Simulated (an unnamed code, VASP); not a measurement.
# Te24Mo11W (Mo0.91W0.09Te2, orthorhombic Td): VASP beside the unnamed code, part 2 of 2

One calculation is typed for both programs; each brings its own data sets. How far apart do they land? The cell is invented: As first built, before any earlier steps moved the atoms or strained the cell (in the runner's words): 3x1x1 conventional cells of the Te2W type (36 atoms: 11 Mo, 24 Te, 1 W); Mo/W share their sites, the best of 600 random draws by like-pair counts in two shells; start lattice of Te2W; atoms moved at random by 0.02 A. It may not be a known or stable phase. Of the first pair: The structure shown is the start of the unnamed-code relaxation below; VASP solves that cell, so the two are compared at the walk's first step.

VASP 6.6.1 and the unnamed code.

So far: The structure; the unnamed code: relaxation, PBE.

## (3) VASP: single point, PBE, start cell, pair 1

Level of this step: PBE, no spin polarisation; plane waves and PAW (Mo_sv, Te, W); invented cell (VASP).

The same cell, functional, mesh and smearing now go to VASP, with its own data sets.

Lines of VASP's logs that name or quote its potential files are left out.

The input, INCAR:

```
SYSTEM = Te24Mo11W
PREC = Accurate
ENCUT = 520
EDIFF = 1E-06
NELM = 120
ISMEAR = 1
SIGMA = 0.15
LREAL = Auto
ALGO = Normal
GGA = PE
NBANDS = 180
LASPH = .TRUE.
LORBIT = 11
LWAVE = .FALSE.
LCHARG = .FALSE.
ISIF = 2
ISYM = 0
GGA_COMPAT = .FALSE.
EFERMI = MIDGAP
KPAR = 4
```

The input, POSCAR:

```
Te24Mo11W
1.0
   10.4880000000      0.0000000000      0.0000000000
    0.0000000000      6.2820000000      0.0000000000
    0.0000000000      0.0000000000     14.0700000000
Mo Te W
11 24 1
Direct
    0.0019832189      0.4584527221      0.0134683724
    0.1658562166      0.0980579433      0.9995309168
    0.0012299771      0.9002387775      0.5002132196
    0.3335430969      0.4584845591      0.0142999289
    0.5014874142      0.5412766635      0.5148116560
    0.4979500381      0.0974052849      0.9992110874
    0.3344965675      0.8950334288      0.5010874200
    0.6669717773      0.4564469914      0.0137313433
    0.8343630816      0.5421680993      0.5121179815
    0.8320652174      0.0966730341      0.9999431414
    0.6655034325      0.9020375677      0.4993034826
    0.1661899314      0.7099331423      0.9031982942
    0.9991037376      0.2943011780      0.4016915423
    0.9969965675      0.6440624005      0.6542928216
    0.1639778795      0.3588825215      0.1560909737
    0.1671052632      0.1466252786      0.6104264392
    0.9989130435      0.8544571792      0.1086567164
    0.0005244088      0.1998567335      0.8583866382
    0.1678489703      0.7991244826      0.3626581379
    0.5022406560      0.7057306590      0.9029708600
    0.3320270786      0.2918178924      0.4039516702
    0.3305968726      0.6471824260      0.6560909737
    0.4997520976      0.3582935371      0.1583724236
    0.5005720824      0.1537726839      0.6102771855
    0.3321796339      0.8548869787      0.1079815210
    0.3351639969      0.1997930595      0.8593176972
    0.5001620900      0.8005571474      0.3617697228
    0.8349446987      0.7065425024      0.9031911869
    0.6648741419      0.2947309774      0.3998365316
    0.6685068650      0.6440942375      0.6527434257
    0.8344107551      0.3530722700      0.1544420753
    0.8299294432      0.1459248647      0.6109310590
    0.6665141114      0.8526265521      0.1096588486
    0.6677440885      0.1950811843      0.8591897655
    0.8282704043      0.7992040751      0.3592110874
    0.1662757437      0.5431868832      0.5167519545
```

The input, KPOINTS:

```
Points of the shifted mesh
16
Reciprocal
 0.2500000000  0.1250000000  0.2500000000 1
 0.2500000000  0.1250000000  0.7500000000 1
 0.2500000000  0.3750000000  0.2500000000 1
 0.2500000000  0.3750000000  0.7500000000 1
 0.2500000000  0.6250000000  0.2500000000 1
 0.2500000000  0.6250000000  0.7500000000 1
 0.2500000000  0.8750000000  0.2500000000 1
 0.2500000000  0.8750000000  0.7500000000 1
 0.7500000000  0.1250000000  0.2500000000 1
 0.7500000000  0.1250000000  0.7500000000 1
 0.7500000000  0.3750000000  0.2500000000 1
 0.7500000000  0.3750000000  0.7500000000 1
 0.7500000000  0.6250000000  0.2500000000 1
 0.7500000000  0.6250000000  0.7500000000 1
 0.7500000000  0.8750000000  0.2500000000 1
 0.7500000000  0.8750000000  0.7500000000 1
```

The projector-augmented-wave data sets are Mo_sv, Te and W (PBE family, release 64).

Command:

```
> mpirun -np 4 vasp_std
```

Numbers of over 12 decimals in the logs are rounded to 6 here.

Output:

```text
[banner, memory and clock lines left out]
running    4 mpi-ranks, on    1 nodes
[...]
LDA part: xc-table for (Slater+PW92), standard interpolation
 POSCAR, INCAR and KPOINTS ok, starting setup
[...]
entering main loop
       N       E                     dE             d eps       ncg     rms          rms(c)
DAV:   1     0.247887601630E+04    0.24789E+04   -0.15374E+05  6968   0.151E+03
DAV:   2    -0.115339377036E+02   -0.24904E+04   -0.24158E+04  7064   0.342E+02
DAV:   3    -0.214920833404E+03   -0.20339E+03   -0.19581E+03  7192   0.848E+01
DAV:   4    -0.224087517619E+03   -0.91667E+01   -0.90297E+01  7152   0.166E+01
[...]
DAV:  21    -0.216944515750E+03    0.29380E-05   -0.56171E-06  5976   0.634E-03    0.184E-02
DAV:  22    -0.216944514587E+03    0.11631E-05   -0.16571E-06  3768   0.412E-03    0.893E-03
DAV:  23    -0.216944514039E+03    0.54775E-06   -0.26756E-06  4336   0.323E-03
   1 F= -.21694451E+03 E0= -.21694405E+03  d E =-.139484E-02
```

From OUTCAR (step 3):

```text
  Total        5.7125722     14.5249289      8.3163137     -0.4724149     -1.5316208      1.3802236
  in kB        9.8731918     25.1038244     14.3733083     -0.8164873     -2.6471413      2.3854776
  external PRESSURE =      16.4501082 kB  Pullay stress =       0.0000000 kB

 POSITION                                       TOTAL-FORCE (eV/Angst)
 -----------------------------------------------------------------------------------
      0.02080      2.88000      0.18950        -0.228087     -0.067845      0.205795
      1.73950      0.61600     14.06340         0.092111      0.450456     -0.166352
      0.01290      5.65530      7.03800        -0.383716      0.139324     -0.303228
      3.49820      2.88020      0.20120        -0.045841     -0.058919      0.300555
      5.25960      3.40030      7.24340        -0.174282     -0.069907      0.077549
      5.22250      0.61190     14.05890         0.341228      0.389587      0.173610
      3.50820      5.62260      7.05030        -0.035126      0.610859     -0.139881
      6.99520      2.86740      0.19320        -0.119394     -0.025461      0.398306
      8.75080      3.40590      7.20550        -0.230780     -0.307864      0.333810
      8.72670      0.60730     14.06920         0.213638      0.268926     -0.360922
      6.97980      5.66660      7.02520         0.065590      0.057015      0.020148
      1.74300      4.45980     12.70800         0.114868     -0.193990     -0.052323
     10.47860      1.84880      5.65180         0.115046     -0.080888      0.195580
     10.45650      4.04600      9.20590         0.054289     -0.083012      0.151953
[...]
-----------------------------------------------------------------------------------
    total drift:                               -0.000868      0.014750     -0.011970

  FREE ENERGIE OF THE ION-ELECTRON SYSTEM (eV)
  ---------------------------------------------------
  free  energy   TOTEN  =      -216.9445140390 eV

  energy  without entropy=     -216.9431192015  energy(sigma->0) =     -216.94404909

[... 3 further parts left out ...]
[key lines of the parts left out:]
E-fermi :   7.9477
```

The run ends at a pressure of 1.65 GPa, with forces up to 0.74 eV/Å.

## (4) Differences

Known differences besides the potentials themselves: the data sets hold 552 valence electrons in the unnamed code (on its default PAW (the set named soft_2) files) and 304 in VASP; the cutoff is 420 eV in the unnamed code and 520 eV in VASP (PREC = Accurate, projectors in real space). Total energies have different zeros and are not compared.

Forces on 10 of the 36 atoms, those with the largest forces and the largest differences (eV/Å; atoms numbered as in POSCAR):

| atom | unnamed code x, y, z | VASP x, y, z |
| --- | --- | --- |
| Mo3 | -0.399, 0.152, -0.307 | -0.384, 0.139, -0.303 |
| Mo6 | 0.341, 0.394, 0.173 | 0.341, 0.390, 0.174 |
| Mo7 | -0.021, 0.624, -0.145 | -0.035, 0.611, -0.140 |
| Mo9 | -0.240, -0.304, 0.333 | -0.231, -0.308, 0.334 |
| Mo10 | 0.213, 0.274, -0.361 | 0.214, 0.269, -0.361 |
| Te14 | 0.032, -0.075, 0.170 | 0.054, -0.083, 0.152 |
| Te19 | -0.073, -0.026, -0.468 | -0.070, -0.045, -0.441 |
| Te22 | 0.357, -0.206, 0.161 | 0.333, -0.212, 0.140 |
| Te23 | -0.015, -0.081, -0.744 | -0.017, -0.081, -0.733 |
| Te35 | 0.466, 0.167, -0.028 | 0.474, 0.169, -0.041 |

The forces differ by 9.1 meV/Å r.m.s., which is 4.3 % of the r.m.s. force of 0.210 eV/Å (both taken over all components).

## (5) the unnamed code: relaxation, PBE

This run makes the geometry at which the two programs are then compared. The cell compared in this pair holds 1031.70 Å³, against 927.01 Å³ for the pair before.

The structure compared here is the end of the unnamed-code relaxation.

This is the run of step 2 again, met here at its other cell.

## (6) VASP: single point, PBE, relaxed cell, pair 2

The same cell, functional, mesh and smearing now go to VASP, with its own data sets.

INCAR, as its differences from that of step 3:

```diff
@@ -2,3 +2,3 @@
 PREC = Accurate
-ENCUT = 520
+ENCUT = 600
 EDIFF = 1E-06
```

The input, POSCAR:

```
Te24Mo11W
1.0
   10.4304640000     -0.0001990000      0.0002720000
   -0.0001190000      6.3657190000     -0.0042740000
    0.0003650000     -0.0095720000     15.5382490000
Mo Te W
11 24 1
Direct
    0.9998200000      0.4546400000      0.0134500000
    0.1664900000      0.0934100000      0.0002200000
    0.0000100000      0.9061500000      0.5002500000
    0.3331600000      0.4546500000      0.0134600000
    0.5004900000      0.5451400000      0.5137000000
    0.4998400000      0.0934200000      0.0002300000
    0.3325900000      0.9061700000      0.5002600000
    0.6665000000      0.4546400000      0.0134700000
    0.8320900000      0.5451400000      0.5136900000
    0.8331500000      0.0934100000      0.0002300000
    0.6662900000      0.9062500000      0.5004600000
    0.1665100000      0.7028900000      0.9122800000
    0.9995900000      0.2970900000      0.4126000000
    0.9990100000      0.6494300000      0.6406200000
    0.1664800000      0.3509600000      0.1401300000
    0.1663000000      0.1564300000      0.6016500000
    0.9998100000      0.8450900000      0.1013700000
    0.9998300000      0.1968100000      0.8735700000
    0.1663100000      0.8022800000      0.3729100000
    0.4998400000      0.7028900000      0.9123100000
    0.3330100000      0.2970600000      0.4126000000
    0.3335700000      0.6494700000      0.6406400000
    0.4998200000      0.3510100000      0.1401400000
    0.4996300000      0.1552100000      0.6015800000
    0.3331500000      0.8451200000      0.1013800000
    0.3331900000      0.1968300000      0.8735700000
    0.4997800000      0.8019600000      0.3737900000
    0.8331600000      0.7029200000      0.9123000000
    0.6663000000      0.2962500000      0.4122500000
    0.6662900000      0.6500600000      0.6405800000
    0.8331600000      0.3509500000      0.1401400000
    0.8329500000      0.1551900000      0.6015700000
    0.6664800000      0.8451000000      0.1014000000
    0.6665000000      0.1968500000      0.8735600000
    0.8328200000      0.8019900000      0.3737800000
    0.1663200000      0.5471700000      0.5136800000
```

KPOINTS is that of step 3.

Command:

```
> mpirun -np 4 vasp_std
```

Output:

```text
[... set-up lines as in an earlier step ...]
 entering main loop
       N       E                     dE             d eps       ncg     rms          rms(c)
DAV:   1     0.266432273063E+04    0.26643E+04   -0.16280E+05  6832   0.167E+03
DAV:   2    -0.273589263498E+01   -0.26671E+04   -0.25947E+04  6932   0.355E+02
DAV:   3    -0.214755429921E+03   -0.21202E+03   -0.20386E+03  7136   0.871E+01
DAV:   4    -0.224982140315E+03   -0.10227E+02   -0.10066E+02  7192   0.169E+01
[...]
DAV:  20    -0.217574042362E+03    0.18818E-05   -0.15555E-05  6808   0.114E-02    0.212E-02
DAV:  21    -0.217574040682E+03    0.16792E-05   -0.84413E-06  6576   0.721E-03    0.676E-03
DAV:  22    -0.217574040684E+03   -0.11460E-08   -0.55334E-07  3488   0.201E-03
   1 F= -.21757404E+03 E0= -.21758872E+03  d E =0.440355E-01
```

From OUTCAR (step 6):

```text
  Total       -0.4567589     -0.2594901      0.3275043     -0.0172397     -0.0323130      0.0144574
  in kB       -0.7093240     -0.4029752      0.5085979     -0.0267724     -0.0501805      0.0224516
  external PRESSURE =      -0.2012338 kB  Pullay stress =       0.0000000 kB

 POSITION                                       TOTAL-FORCE (eV/Angst)
 -----------------------------------------------------------------------------------
     10.42854      2.89378      0.20732        -0.001667      0.007212      0.003176
      1.73656      0.59459      0.00306        -0.001288     -0.006747     -0.004862
      0.00018      5.76351      7.76914         0.013124     -0.007802      0.004085
      3.47496      2.89398      0.20729        -0.001863      0.006535      0.001990
      5.22047      3.46519      7.97980        -0.014480     -0.002392     -0.000052
      5.21355      0.59458      0.00331        -0.001781     -0.006392     -0.003720
      3.46914      5.76357      7.76938        -0.017417     -0.009323      0.003622
      6.95186      2.89385      0.20754        -0.002083      0.007027      0.000762
      8.67921      3.46513      7.97974         0.012733     -0.002445      0.000156
      8.69013      0.59445      0.00340        -0.002888     -0.006353     -0.005471
      6.94979      5.76401      7.77258        -0.002014      0.007066     -0.004775
      1.73703      4.46563     14.17227        -0.002529      0.009554     -0.009963
     10.42630      1.88704      6.41008         0.018980      0.016565      0.009721
     10.42029      4.12776      9.95161         0.034871      0.001403     -0.031354
[...]
-----------------------------------------------------------------------------------
    total drift:                                0.062789     -0.044648      0.099192

  FREE ENERGIE OF THE ION-ELECTRON SYSTEM (eV)
  ---------------------------------------------------
  free  energy   TOTEN  =      -217.5740406836 eV

  energy  without entropy=     -217.6180762274  energy(sigma->0) =     -217.58871920

[... 1 part as in an earlier step ...]

[... 2 further parts left out ...]
[key lines of the parts left out:]
E-fermi :   6.6165
```

The run ends at a pressure of -0.02 GPa, with forces up to 0.047 eV/Å.

## (7) Differences

What differs besides the data sets and the points named for the pairs above, as far as they apply: the data sets hold 552 valence electrons in the unnamed code (on its default PAW (the set named soft_2) files) and 304 in VASP; the cutoff is 420 eV in the unnamed code and 600 eV in VASP (PREC = Accurate, projectors in real space); the unnamed code's pressure holds a Pulay correction, VASP's none. Total energies have different zeros and are not compared.

Compared:

```
      quantity  unnamed  VASP  difference
pressure (GPa)    0.03  -0.02       +0.05
```

The largest component of a force difference here is 36 meV/Å.

## (8) Results

| Quantity | Value |
| --- | --- |
| r.m.s. force difference (single point, PBE, start cell, pair 1) | 4.3 % of the r.m.s. force |
| difference in pressure (single point, PBE, relaxed cell, pair 2) | 0.049 GPa |
| r.m.s. force difference (single point, PBE, relaxed cell, pair 2) | 12 meV/Å |

The r.m.s. force difference is 4.3 % of the r.m.s. force (single point, PBE, start cell, pair 1), beyond the 3 % picked in this series as the mark of a large difference. The data sets hold unlike numbers of valence electrons (552 in the unnamed code and 304 in VASP), so part of the differences may come from the potentials. How closely two codes agree says nothing of how well the functional describes the real material.

[Lines on the potential files, build, host, timing and source positions are cut from VASP's logs without a mark.]

[Logs are printed without paths, hosts, clocks, repeated set-up lines and the standing remarks that a program may print on its own settings, such as how far it seeks lower states.]

[Hosts, paths, dates, database ids (printed as entryN), source tags and the programs' standing remarks are cut or masked in the printed files.]

[VASP runs that did not converge can be left out without a line of their own.]
